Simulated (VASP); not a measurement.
# A VASP study of ZrSe3 (LDA): structure first, properties next

Aim: relax ZrSe3, then compute properties on the relaxed cell. The steps: relaxing cell and atoms (LDA), second relaxation, single point with fields (LDA), band structure (LDA), density of states (LDA), vibrations at Γ (LDA), volume scan with LDA, fit for LDA and ionic relaxation at fixed cell (LDA), changed input. The start is a cell from a database of measured crystal structures.

Main program and level: VASP 6.6.1; LDA; plane waves and PAW (Zr_sv, Se).

Report form: the programs' logs are mostly left out.

## (1) The starting structure

Before any relaxation, the start is as follows. Symmetry: P2_1/m, No. 11, monoclinic system. Conventional cell: a = 5.411 Å, b = 3.749 Å, c = 9.444 Å, α = 90.00°, β = 97.48°, γ = 90.00°. Zr has 8 Se at 2.72 to 2.87 Å nearest. Nearest to Se lie 4 Zr at 2.72 to 2.87 Å. Nearest to Se lie 1 Se at 2.34 Å and 2 Zr at 2.73 Å. Nearest to Se lie 1 Se at 2.34 Å and 2 Zr at 2.74 Å. Farther neighbours and most contacts between anions are not listed.

As a file:

```
Zr Se
1.0
     5.41090    0.00000    0.00000
     0.00000    3.74880    0.00000
    -1.22942    0.00000    9.36363
Zr Se
2 6
Direct
  0.28500 0.25000 0.65600
  0.71500 0.75000 0.34400
  0.76200 0.25000 0.55400
  0.23800 0.75000 0.44600
  0.45600 0.25000 0.17400
  0.54400 0.75000 0.82600
  0.88800 0.25000 0.16900
  0.11200 0.75000 0.83100
```

## (2) Relaxing cell and atoms (LDA)

Properties are meant for the cell that this level of theory prefers, so cell and atoms are relaxed first (ISIF = 3) until forces and stress are small; EDIFFG sets the threshold. LDA, the lowest rung, knows the local density alone.

The input, INCAR:

```
SYSTEM = ZrSe3
PREC = Accurate
ENCUT = 400
EDIFF = 1E-06
NELM = 100
ISMEAR = 0
SIGMA = 0.05
LREAL = .FALSE.
ALGO = Normal
GGA = CA
NBANDS = 38
LASPH = .TRUE.
LORBIT = 11
LWAVE = .FALSE.
LCHARG = .FALSE.
KPAR = 4
IBRION = 2
NSW = 60
ISIF = 3
EDIFFG = -0.01
```

The input, POSCAR:

```
ZrSe3
1.0
    5.4109000000      0.0000000000      0.0000000000
    0.0000000000      3.7488000000      0.0000000000
   -1.2294209091      0.0000000000      9.3636349901
Zr Se
2 6
Direct
    0.2850000000      0.2500000000      0.6560000000
    0.7150000000      0.7500000000      0.3440000000
    0.7620000000      0.2500000000      0.5540000000
    0.2380000000      0.7500000000      0.4460000000
    0.4560000000      0.2500000000      0.1740000000
    0.5440000000      0.7500000000      0.8260000000
    0.8880000000      0.2500000000      0.1690000000
    0.1120000000      0.7500000000      0.8310000000
```

The input, KPOINTS:

```
Automatic mesh
0
Gamma
4 5 2
0 0 0
```

Potentials, in the order of the species: Zr_sv and Se (LDA family, release 64).

Started as:

```sh
$ mpirun -np 4 vasp_std
```

It took 10 min on 4 MPI ranks of AMD EPYC 7R43, shared host; peak memory 0.84 GiB.

The k-mesh is coarse for a metal. The bonds form layers, held to each other by dispersion, which LDA lacks; its overbinding stands in for it by accident. The run keeps the 4 symmetry operations of its start, so it cannot find a distortion of lower symmetry.

Step by step (22 of 44):

| step | energy less that of the first step (eV) | largest force (eV/Å) | pressure (GPa) | volume (Å³) |
| --- | --- | --- | --- | --- |
| 1 | 0.0000 | 0.2325 | -2.15 | 189.94 |
| 3 | -0.0418 | 0.4138 | 0.28 | 184.47 |
| 5 | -0.0655 | 0.2576 | -0.11 | 181.99 |
| 7 | -0.0754 | 0.1303 | 0.21 | 180.58 |
| 9 | -0.0797 | 0.1153 | -0.60 | 181.43 |
| 11 | -0.0855 | 0.0998 | -0.42 | 180.42 |
| 13 | -0.0865 | 0.1812 | -0.28 | 179.76 |
| 15 | -0.0942 | 0.1104 | 0.37 | 177.05 |
| 17 | -0.0966 | 0.1093 | -0.07 | 177.15 |
| 19 | -0.0991 | 0.0418 | -0.04 | 176.83 |
| 21 | -0.1006 | 0.0922 | 0.02 | 176.21 |
| 24 | -0.1018 | 0.0704 | -0.12 | 176.16 |
| 26 | -0.1025 | 0.0444 | 0.13 | 175.63 |
| 28 | -0.1032 | 0.0513 | -0.05 | 175.99 |
| 30 | -0.1039 | 0.0493 | -0.09 | 176.00 |
| 32 | -0.1047 | 0.0601 | 0.34 | 175.16 |
| 34 | -0.1052 | 0.0384 | 0.15 | 175.48 |
| 36 | -0.1060 | 0.0421 | -0.03 | 175.70 |
| 38 | -0.1067 | 0.0285 | 0.02 | 175.70 |
| 40 | -0.1069 | 0.0201 | 0.00 | 175.81 |
| 42 | -0.1071 | 0.0261 | -0.03 | 175.93 |
| 44 | -0.1072 | 0.0082 | 0.03 | 175.99 |

```csv
cell as run,before,after,change
a (Å),5.411,5.292,-2.2 %
b (Å),3.749,3.639,-2.9 %
c (Å),9.444,9.188,-2.7 %
β (°),97.48,95.95,-1.6 %
volume (Å³/atom),23.74,22.00,-7.3 %
```

The atoms that moved most (Å, as changes of fractional coordinates times the final cell):

```
atom      dx     dy      dz  length
 Se8  -0.170  0.000   0.060   0.180
 Se7   0.170  0.000  -0.060   0.180
 Zr1  -0.038  0.000   0.087   0.095
 Zr2   0.038  0.000  -0.087   0.095
 Se6  -0.018  0.000   0.085   0.087
 Se5   0.018  0.000  -0.085   0.087
 Se4   0.011  0.000  -0.042   0.043
 Se3  -0.011  0.000   0.042   0.043
```

The relaxed structure:

```xyz
8
Lattice="5.2910 0.0000 0.0724 0.0000 3.6395 0.0000 -1.0771 0.0000 9.1246" Properties=species:S:1:pos:R:3 pbc="T T T"
Zr    0.7632    0.9099    6.0936
Zr    3.4508    2.7296    3.1034
Se    3.4240    0.9099    5.1522
Se    0.7899    2.7296    4.0448
Se    2.2430    0.9099    1.5357
Se    1.9709    2.7296    7.6613
Se    4.6866    0.9099    1.5465
Se   -0.4726    2.7296    7.6505
```

This step gave:

```
electrons                       : 60
bands                           : 38
irreducible k-points            : 18
symmetry operations             : 4
free energy (TOTEN)             : -52.3176 eV
energy at zero smearing         : -52.3159 eV
Fermi energy                    : 5.394 eV
pressure                        : 0.02656 GPa
metallic                        : yes
SCF cycles over all ionic steps : 281
```

It ends with a largest force of 0.008 eV/Å and a pressure of 0.03 GPa. The volume lies -7.3 % from that of the database's start, which holds the thermal and zero-point expansion of its experiment. LDA is known to overbind.

## (3) Second relaxation

A relaxation keeps the plane waves of the cell it began with, so it is repeated from the new cell, on a basis made for it.

INCAR is that of step 2.

The input, POSCAR:

```
ZrSe3
1.0
    5.2910288191      0.0000000000      0.0723775322
    0.0000000000      3.6394842878      0.0000000000
   -1.0770627976      0.0000000000      9.1246278016
Zr Se
2 6
Direct
    0.2797387606      0.2500000000      0.6656053252
    0.7202612394      0.7500000000      0.3343946748
    0.7608514160      0.2500000000      0.5586157873
    0.2391485840      0.7500000000      0.4413842127
    0.4574537842      0.2500000000      0.1646723995
    0.5425462158      0.7500000000      0.8353276005
    0.9187810535      0.2500000000      0.1621993837
    0.0812189465      0.7500000000      0.8378006163
```

KPOINTS is that of step 2.

Started as:

```sh
$ mpirun -np 4 vasp_std
```

The job ended after 29 s (4 MPI ranks; peak memory 0.75 GiB; 1.7 min of CPU time).

Little changed from the start: no atom moved by 0.005 Å and no cell edge by 0.1 %.

This step gave:

```
free energy (TOTEN)             : -52.3119 eV
energy at zero smearing         : -52.3101 eV
pressure                        : -0.004463 GPa
SCF cycles over all ionic steps : 13
```

It ends with a largest force of 0.008 eV/Å and a pressure of 0.00 GPa. The volume moved by under 0.01 %: the run met its threshold at the first step.

## (4) Single point with fields (LDA)

A single point on the relaxed cell gives a clean self-consistent state, with density, ELF and potential written out.

Changes to INCAR since step 3:

```diff
@@ -14,7 +14,5 @@
 LWAVE = .FALSE.
-LCHARG = .FALSE.
-KPAR = 4
-IBRION = 2
-NSW = 60
-ISIF = 3
-EDIFFG = -0.01
+LCHARG = .TRUE.
+ISIF = 2
+LELF = .TRUE.
+LVHAR = .TRUE.
```

POSCAR is that of step 3.

KPOINTS is that of step 3.

Started as:

```sh
$ mpirun -np 4 vasp_std
```

Run time: 29 s. Hardware: 4 MPI ranks; peak memory 0.49 GiB; 1.8 min of CPU time.

Numbers from this step:

| Property | Result |
| --- | --- |
| SCF cycles | 13 |
| bands | 40 |
| pressure | -0.002124 GPa |

Valence electrons inside each PAW sphere by angular momentum. Sphere charges, by row:

```
atom  s (e)  p (e)  d (e)  tot (e)
 Zr1  2.161  5.998  1.615    9.774
 Zr2  2.161  5.998  1.615    9.774
 Se3  1.455  2.402  0.035    3.892
 Se4  1.455  2.402  0.035    3.892
 Se5  1.497  2.285  0.052    3.834
 Se6  1.497  2.285  0.052    3.834
 Se7  1.498  2.283   0.05    3.832
 Se8  1.498  2.283   0.05    3.832
```

Electrostatic potential energy in the ac plane at fractional y = 0.250, with atoms of Zr and Se within 0.2 Å of it. With pseudopotentials it is smooth inside the atoms' cores, unlike the true potential.

Ten even steps from '_' (-54 eV) to '@' (5 eV), each cell a mean:
```
@@@@@@@@@@@@@@@@@@@@@@@@@@@@@@
@@@@@@@@@@@@@@@@@@@@@@@@@@@@@@
@@@@@@@@@@@@@@@@@@@@@@@@@@@@@@
@@@@@@@@@@@@@@@@@@@@@@@@@@@@@@
@@@@@@%%%%%%%%@@@@@@@@@@@@@@@@
@@@@##++--==**%%@@@@@@@@@@@@@@
@@%%==______--##@@@@@@@@@@@@@@
%%**..______..**%%@@@@%%%%@@@@
%%**..______::##%%%%++----**%%
%%##==....::**%%%%**__..__::##
@@%%%%****##%%@@%%==__--....##
@@@@@@@@@@@@@@@@%%++______==%%
@@@@@@@@@@@@@@@@@@%%**++**%%@@
@@@@@@@@@@@@@@@@@@@@@@%%@@@@@@
@@@@@@@@@@@@@@@@@@@@@@@@@@@@@@
@@@@@@@@@@@@@@@@@@@@@@@@@@@@@@
@@@@@@@@@@@@@@@@@@@@@@@@@@@@@@
##%%@@@@@@%%**++##%%@@@@%%****
::##@@@@%%==..__..**%%%%==..__
__++%%%%##....::__==%%**....::
..**%%@@##........**%%**......
++%%@@@@%%++::::++%%@@%%==..::
@@@@@@@@@@%%%%%%%%@@@@@@%%##%%
@@@@@@@@@@@@@@@@@@@@@@@@@@@@@@
```
Columns run along a (5.3 Å; values clipped at the 3rd and 97th percentile), rows up along c (9.2 Å). Atoms in or near the plane, at fractional coordinates: Zr at (0.28, 0.67), Se at (0.76, 0.56), Se at (0.46, 0.16), Se at (0.92, 0.16).

Valence density in the ac plane at fractional y = 0.250, with atoms of Zr and Se within 0.2 Å of it. It is the smooth field of the valence electrons, not physical close to the nuclei.

Values in e/Å³, 24 rows by 15 columns, each cell a mean:
```
 0.0  0.0  0.0  0.0  0.0  0.0  0.1  0.1  0.0  0.0  0.0  0.0  0.0  0.0  0.0
 0.0  0.0  0.0  0.0  0.0  0.0  0.0  0.0  0.0  0.0  0.0  0.0  0.0  0.0  0.0
 0.1  0.1  0.1  0.1  0.1  0.0  0.1  0.1  0.1  0.1  0.0  0.0  0.0  0.0  0.0
 0.1  0.1  0.1  0.1  0.1  0.1  0.1  0.1  0.1  0.1  0.0  0.0  0.0  0.0  0.0
 0.1  0.1  0.1  0.2  0.2  0.2  0.2  0.1  0.1  0.1  0.1  0.0  0.0  0.0  0.1
 0.1  0.2  0.3  0.7  1.1  0.9  0.5  0.2  0.1  0.1  0.1  0.1  0.0  0.1  0.1
 0.1  0.3  1.0  2.6  3.7  2.9  1.3  0.3  0.1  0.1  0.1  0.1  0.1  0.1  0.1
 0.2  0.5  1.9  4.4  5.4  4.4  1.9  0.5  0.2  0.2  0.3  0.4  0.4  0.3  0.2
 0.3  0.5  1.9  4.1  4.9  3.7  1.5  0.4  0.3  0.5  0.7  0.8  0.8  0.7  0.4
 0.3  0.3  0.9  1.9  2.3  1.5  0.6  0.3  0.4  0.8  0.8  0.3  0.5  0.9  0.6
 0.3  0.2  0.3  0.4  0.5  0.3  0.2  0.2  0.4  0.8  0.5 -0.3  0.2  0.8  0.6
 0.2  0.1  0.1  0.1  0.1  0.1  0.1  0.2  0.3  0.7  0.8  0.6  0.7  0.7  0.4
 0.1  0.1  0.1  0.1  0.1  0.1  0.1  0.1  0.2  0.4  0.7  0.8  0.7  0.4  0.2
 0.1  0.1  0.1  0.1  0.1  0.1  0.1  0.1  0.1  0.2  0.3  0.4  0.3  0.2  0.1
 0.1  0.1  0.1  0.1  0.1  0.1  0.1  0.1  0.1  0.1  0.2  0.2  0.1  0.1  0.1
 0.1  0.1  0.1  0.0  0.1  0.1  0.1  0.1  0.1  0.1  0.1  0.1  0.1  0.1  0.1
 0.2  0.1  0.1  0.1  0.1  0.1  0.2  0.3  0.3  0.2  0.2  0.2  0.2  0.3  0.3
 0.5  0.3  0.1  0.1  0.2  0.4  0.6  0.7  0.6  0.4  0.3  0.3  0.5  0.6  0.7
 0.8  0.5  0.2  0.2  0.3  0.7  0.7  0.6  0.8  0.6  0.4  0.5  0.7  0.7  0.7
 0.7  0.6  0.3  0.3  0.5  0.8  0.1 -0.1  0.6  0.7  0.5  0.7  0.7  0.0 -0.1
 0.8  0.6  0.3  0.3  0.5  0.8  0.3  0.2  0.7  0.7  0.5  0.7  0.7  0.2  0.2
 0.7  0.4  0.2  0.2  0.4  0.7  0.9  0.8  0.7  0.4  0.3  0.5  0.7  0.8  0.8
 0.3  0.2  0.1  0.1  0.2  0.4  0.5  0.4  0.3  0.2  0.2  0.2  0.4  0.5  0.5
 0.1  0.1  0.0  0.0  0.1  0.1  0.1  0.1  0.1  0.1  0.1  0.1  0.1  0.2  0.1
```
Columns run along a (5.3 Å), rows up along c (9.2 Å). Atoms in or near the plane, at fractional coordinates: Zr at (0.28, 0.67), Se at (0.76, 0.56), Se at (0.46, 0.16), Se at (0.92, 0.16).

ELF in the ac plane at fractional y = 0.250, with atoms of Zr and Se within 0.2 Å of it. It is the smooth field of the valence electrons, not physical close to the nuclei.

Ten even steps from '_' (0.01) to '@' (0.91), each cell a mean:
```
________________________....__
______________________________
______________________________
......________....____________
......________......__________
__....==++==::....____________
__..++%%%%%%**..__..::------..
..::##%%##%%##::::++##%%%%##++
==--##%%%%%%**::++@@@@@@@@@@@@
++::==####**----%%@@@@##%%@@@@
++....::::....--%%@@##++**%%@@
--..__....__..--**%%%%##%%%%##
..__........__..==##@@@@%%##==
______....______::++##%%##==..
________________..::--==--..__
..__________..::--::....::::::
**--..__..--**####++::::++####
%%**::..--##%%@@%%**--==##%%@@
%%##==::**%%%%%%%%##++++##%%%%
%%%%++==%%%%##++**##****##++**
@@%%====%%@@%%######**######%%
@@##----%%@@@@@@%%**++##@@@@@@
%%++..::##@@@@@@##==--**%%@@@@
==..____::++**++--....--++##**
```
Columns run along a (5.3 Å), rows up along c (9.2 Å). Atoms in or near the plane, at fractional coordinates: Zr at (0.28, 0.67), Se at (0.76, 0.56), Se at (0.46, 0.16), Se at (0.92, 0.16).

In this run the pressure is 0.00 GPa, small enough to go on.

## (5) Band structure (LDA)

The mesh alone shows little of the dispersion and can miss band extrema, so KPOINTS_OPT adds a path through the symmetry points after the self-consistent cycle.

The input, INCAR:

```
SYSTEM = ZrSe3
PREC = Accurate
ENCUT = 400
EDIFF = 1E-06
NELM = 100
ISMEAR = 0
SIGMA = 0.05
LREAL = .FALSE.
ALGO = Normal
GGA = CA
NBANDS = 50
LASPH = .TRUE.
LORBIT = 11
LWAVE = .FALSE.
LCHARG = .FALSE.
KPAR = 4
```

POSCAR is that of step 4.

KPOINTS is that of step 4.

The input, KPOINTS_OPT:

```
Line mode
12
Line-mode
Reciprocal
  0.00000000   0.00000000   0.00000000 GAMMA
  0.00000000   0.00000000   0.50000000 Y

  0.00000000   0.00000000   0.50000000 Y
 -0.47526261   0.00000000   0.58551862 H

 -0.47526261   0.00000000   0.58551862 H
 -0.50000000   0.00000000   0.50000000 C

 -0.50000000   0.00000000   0.50000000 C
 -0.50000000   0.50000000   0.50000000 E

 -0.50000000   0.50000000   0.50000000 E
 -0.52473739   0.50000000   0.41448138 M1

 -0.52473739   0.50000000   0.41448138 M1
 -0.50000000   0.50000000   0.00000000 A

 -0.50000000   0.50000000   0.00000000 A
 -0.50000000   0.00000000   0.00000000 X

 -0.50000000   0.00000000   0.00000000 X
 -0.52473739   0.00000000   0.41448138 H1

 -0.47526261   0.50000000   0.58551862 M
  0.00000000   0.50000000   0.50000000 D

  0.00000000   0.50000000   0.50000000 D
  0.00000000   0.50000000   0.00000000 Z

  0.00000000   0.00000000   0.50000000 Y
  0.00000000   0.50000000   0.50000000 D
```

Started as:

```sh
$ mpirun -np 4 vasp_std
```

It took 2.4 min on 4 MPI ranks; peak memory 1.1 GiB; 9 min of CPU time.

Spin-orbit coupling is off here; it would split degenerate levels.

This step gave:

```yaml
bands: 50
pressure: -0.003491 GPa
```

The electronic bands at the labelled points (eV, zero at the Fermi level; # counts the bands kept):

```
          point    #13    #14    #15    #16    #17   #18   #19   #20
              Γ  -0.58  -0.43  -0.05   0.37   0.86  1.11  2.93  3.10
0.45 of the way  -0.57  -0.45  -0.11   0.31   0.59  1.32  2.98  3.03
              Y  -0.51  -0.38  -0.24   0.23   0.48  1.40  2.96  3.06
0.55 of the way  -0.98  -0.59  -0.41   0.07   0.87  1.45  1.77  2.09
              H  -1.46  -0.98  -0.28  -0.24  -0.10  0.29  1.35  1.50
0.55 of the way  -1.46  -1.06  -0.29  -0.25  -0.11  0.24  1.35  1.49
              C  -1.46  -1.08  -0.29  -0.26  -0.11  0.22  1.35  1.49
0.45 of the way  -1.20  -1.17  -0.98  -0.89  -0.07  0.20  2.29  2.35
              E  -1.57  -1.57  -1.40  -1.40   0.09  0.09  2.74  2.74
0.45 of the way  -1.57  -1.57  -1.40  -1.40   0.10  0.10  2.73  2.73
             M1  -1.58  -1.58  -1.40  -1.40   0.14  0.14  2.72  2.72
0.45 of the way  -1.62  -1.62  -1.45  -1.45   0.11  0.11  2.65  2.65
              A  -1.70  -1.70  -1.45  -1.45   0.09  0.09  2.61  2.61
0.45 of the way  -1.48  -1.41  -1.08  -0.94  -0.08  0.21  2.24  2.35
              X  -1.09  -0.90  -0.11  -0.07   0.21  0.48  1.33  1.49
0.55 of the way  -1.30  -0.92  -0.21  -0.13   0.08  0.37  1.35  1.50
             H1  -1.46  -0.98  -0.28  -0.24  -0.10  0.29  1.35  1.50
      jump to M  -1.58  -1.58  -1.40  -1.40   0.14  0.14  2.72  2.72
0.45 of the way  -1.60  -1.60  -1.35  -1.35   2.24  2.24  2.43  2.43
              D  -1.86  -1.86  -1.17  -1.17   2.42  2.42  3.26  3.26
0.55 of the way  -1.58  -1.58  -1.20  -1.20   2.38  2.38  3.26  3.26
              Z  -1.44  -1.44  -1.23  -1.23   2.35  2.35  3.26  3.26
      jump to Y  -0.51  -0.38  -0.24   0.23   0.48  1.40  2.96  3.06
0.45 of the way  -1.00  -0.94  -0.80  -0.76   1.56  2.35  2.75  3.01
              D  -1.86  -1.86  -1.17  -1.17   2.42  2.42  3.26  3.26
```

Of the projections kept (Zr, Se), the largest for each band there; the rest of the weight can lie on other orbitals:

```csv
point,#13,#14,#15,#16,#17,#18,#19,#20
Γ,Se 0.80,Se 0.61,Se 0.69,Se 0.95,Zr 0.56,Zr 0.84,Zr 0.81,Zr 0.71
Y,Se 0.63,Se 0.83,Se 0.71,Se 0.92,Zr 0.85,Zr 0.73,Zr 0.73,Zr 0.82
H,Se 0.75,Se 0.78,Se 0.90,Se 0.87,Se 0.90,Se 0.88,Zr 0.76,Zr 0.70
C,Se 0.76,Se 0.75,Se 0.90,Se 0.86,Se 0.91,Se 0.88,Zr 0.77,Zr 0.70
E,Se 0.68,Se 0.68,Se 0.83,Se 0.83,Se 0.91,Se 0.91,Zr 0.81,Zr 0.81
M1,Se 0.70,Se 0.70,Se 0.80,Se 0.80,Se 0.91,Se 0.91,Zr 0.81,Zr 0.81
```

There is no gap at this level.

## (6) Density of states (LDA)

Here the states are counted by energy and projected on the atoms. The mesh is finer than in the run before.

Changes to INCAR since step 5:

```diff
@@ -5,3 +5,3 @@
 NELM = 100
-ISMEAR = 0
+ISMEAR = -5
 SIGMA = 0.05
@@ -16 +16,2 @@
 KPAR = 4
+NEDOS = 2001
```

POSCAR is that of step 5.

The input, KPOINTS:

```
Automatic mesh
0
Gamma
6 8 3
0 0 0
```

Started as:

```sh
$ mpirun -np 4 vasp_std
```

It took 1.8 min on 4 MPI ranks; peak memory 1.2 GiB; 6.6 min of CPU time.

On this mesh force components of up to 0.29 eV/Å appear, so the relaxed positions are not converged with the sampling. With tetrahedra the forces and stress of a metal are not exact derivatives of the energy.

This step gave:

- SCF cycles: 17
- irreducible k-points: 50
- free energy (TOTEN): -52.3885 eV
- Fermi energy: 5.514 eV
- pressure: -0.1582 GPa
- DOS at the Fermi level: 1.313 states/eV/cell

The density of states has structure finer than the step of the table below, so its rows give means over 0.5 eV, whole bins alone (the curve runs from -12.0 to 2.92 eV). Peaks (eV: height): total -4.49: 6.56, -4.20: 6.43, -2.66: 8.78, -1.31: 12.3; Se p -4.49: 2.49, -2.66: 3.75, -2.08: 2.96, -1.31: 5.60; Zr d -2.66: 1.05, -1.31: 1.64, 2.53: 3.60; Se s -11.21: 2.79; Se d -2.66: 0.0856, -1.31: 0.0907, 2.44: 0.219.

States under -12.0 eV and over 2.9 eV are left out. Density of states against energy, zero at the Fermi level; means over each step; values in states/eV/cell:

```
energy (eV)   total    Se p     Zr d    Se s     Se d     Zr p     Zr s
      -11.5    2.86  0.0401   0.0353    2.12  0.00355  0.00980  0.00118
      -11.0    1.69  0.0153   0.0228    1.29  0.00332  0.00478   2.2e-4
      -10.5       0       0        0       0        0        0        0
      -10.0       0       0        0       0        0        0        0
       -9.5       0       0        0       0        0        0        0
       -9.0       0       0        0       0        0        0        0
       -8.5       0       0        0       0        0        0        0
       -8.0       0       0        0       0        0        0        0
       -7.5       0       0        0       0        0        0        0
       -7.0       0       0        0       0        0        0        0
       -6.5  0.0449  0.0207  0.00175  8.6e-4   1.3e-4   6.9e-5   4.8e-4
       -6.0    1.26   0.592   0.0473  0.0295  0.00472  0.00385  0.00770
       -5.5    2.52    1.12    0.106  0.0650   0.0123  0.00968   0.0374
       -5.0    4.88    1.87    0.199  0.0865   0.0227   0.0302    0.176
       -4.5    4.67    1.79    0.263   0.105   0.0266   0.0472    0.104
       -4.0    5.68    2.26    0.395   0.140   0.0430   0.0709   0.0606
       -3.5    5.57    2.25    0.483   0.128   0.0495   0.0637   0.0587
       -3.0    6.87    2.87    0.773  0.0965   0.0623   0.0717   0.0509
       -2.5    6.62    2.85    0.726  0.0874   0.0608   0.0704   0.0396
       -2.0    6.13    2.72    0.708  0.0570   0.0494   0.0603   0.0229
       -1.5    9.24    4.19     1.15  0.0852   0.0728    0.105   0.0265
       -1.0    6.85    3.20    0.898  0.0689   0.0565   0.0685   0.0185
       -0.5    2.94    1.44    0.403  0.0222   0.0213   0.0216  0.00666
        0.0    1.29   0.662    0.107  0.0320   0.0246  0.00590   7.1e-4
        0.5    1.37   0.590    0.179  0.0484   0.0434  0.00356  0.00350
        1.0    1.95   0.645    0.482  0.0532   0.0651  0.00419  0.00752
        1.5    2.73   0.635     1.04  0.0526   0.0830  0.00701   0.0104
        2.0    3.35   0.487     1.61  0.0779    0.104  0.00775  0.00875
        2.5    6.52   0.754     3.44   0.175    0.201   0.0165   0.0201
```

Force by atom:

```
atom  x (eV/Å)  y (eV/Å)  z (eV/Å)   size
 Zr1     0.016     0.000    -0.289  0.289
 Zr2    -0.016     0.000     0.289  0.289
 Se3    -0.006     0.000    -0.146  0.146
 Se4     0.006     0.000     0.146  0.146
 Se5     0.110     0.000     0.008  0.110
 Se6    -0.110     0.000    -0.008  0.110
 Se7    -0.126     0.000    -0.047  0.135
 Se8     0.126     0.000     0.047  0.135
```

The finer mesh and the other smearing move the Fermi level by +0.12 eV from the 4×5×2 run, one measure of the sampling error in the zero of the bands above. Of the states within 0.3 eV of the Fermi level, the largest shares in the PAW spheres are Se p 51 % and Zr d 8 %. The rest lies in smaller channels or between the spheres.

(Continued in part 2 of 2.)

[Lines on the potential files, build, host, timing and source positions are cut from VASP's logs without a mark.]

[Logs are printed without paths, hosts, clocks, repeated set-up lines and the standing remarks that a program may print on its own settings, such as how far it seeks lower states.]

[Hosts, paths, dates, database ids (printed as entryN), source tags and the programs' standing remarks are cut or masked in the printed files.]

[A measured line is paired with the nearest computed mode of its activity, which favours agreement.]

[In band tables of VASP the shares of atoms and orbitals are scaled to a sum of 1 inside the atoms' spheres.]
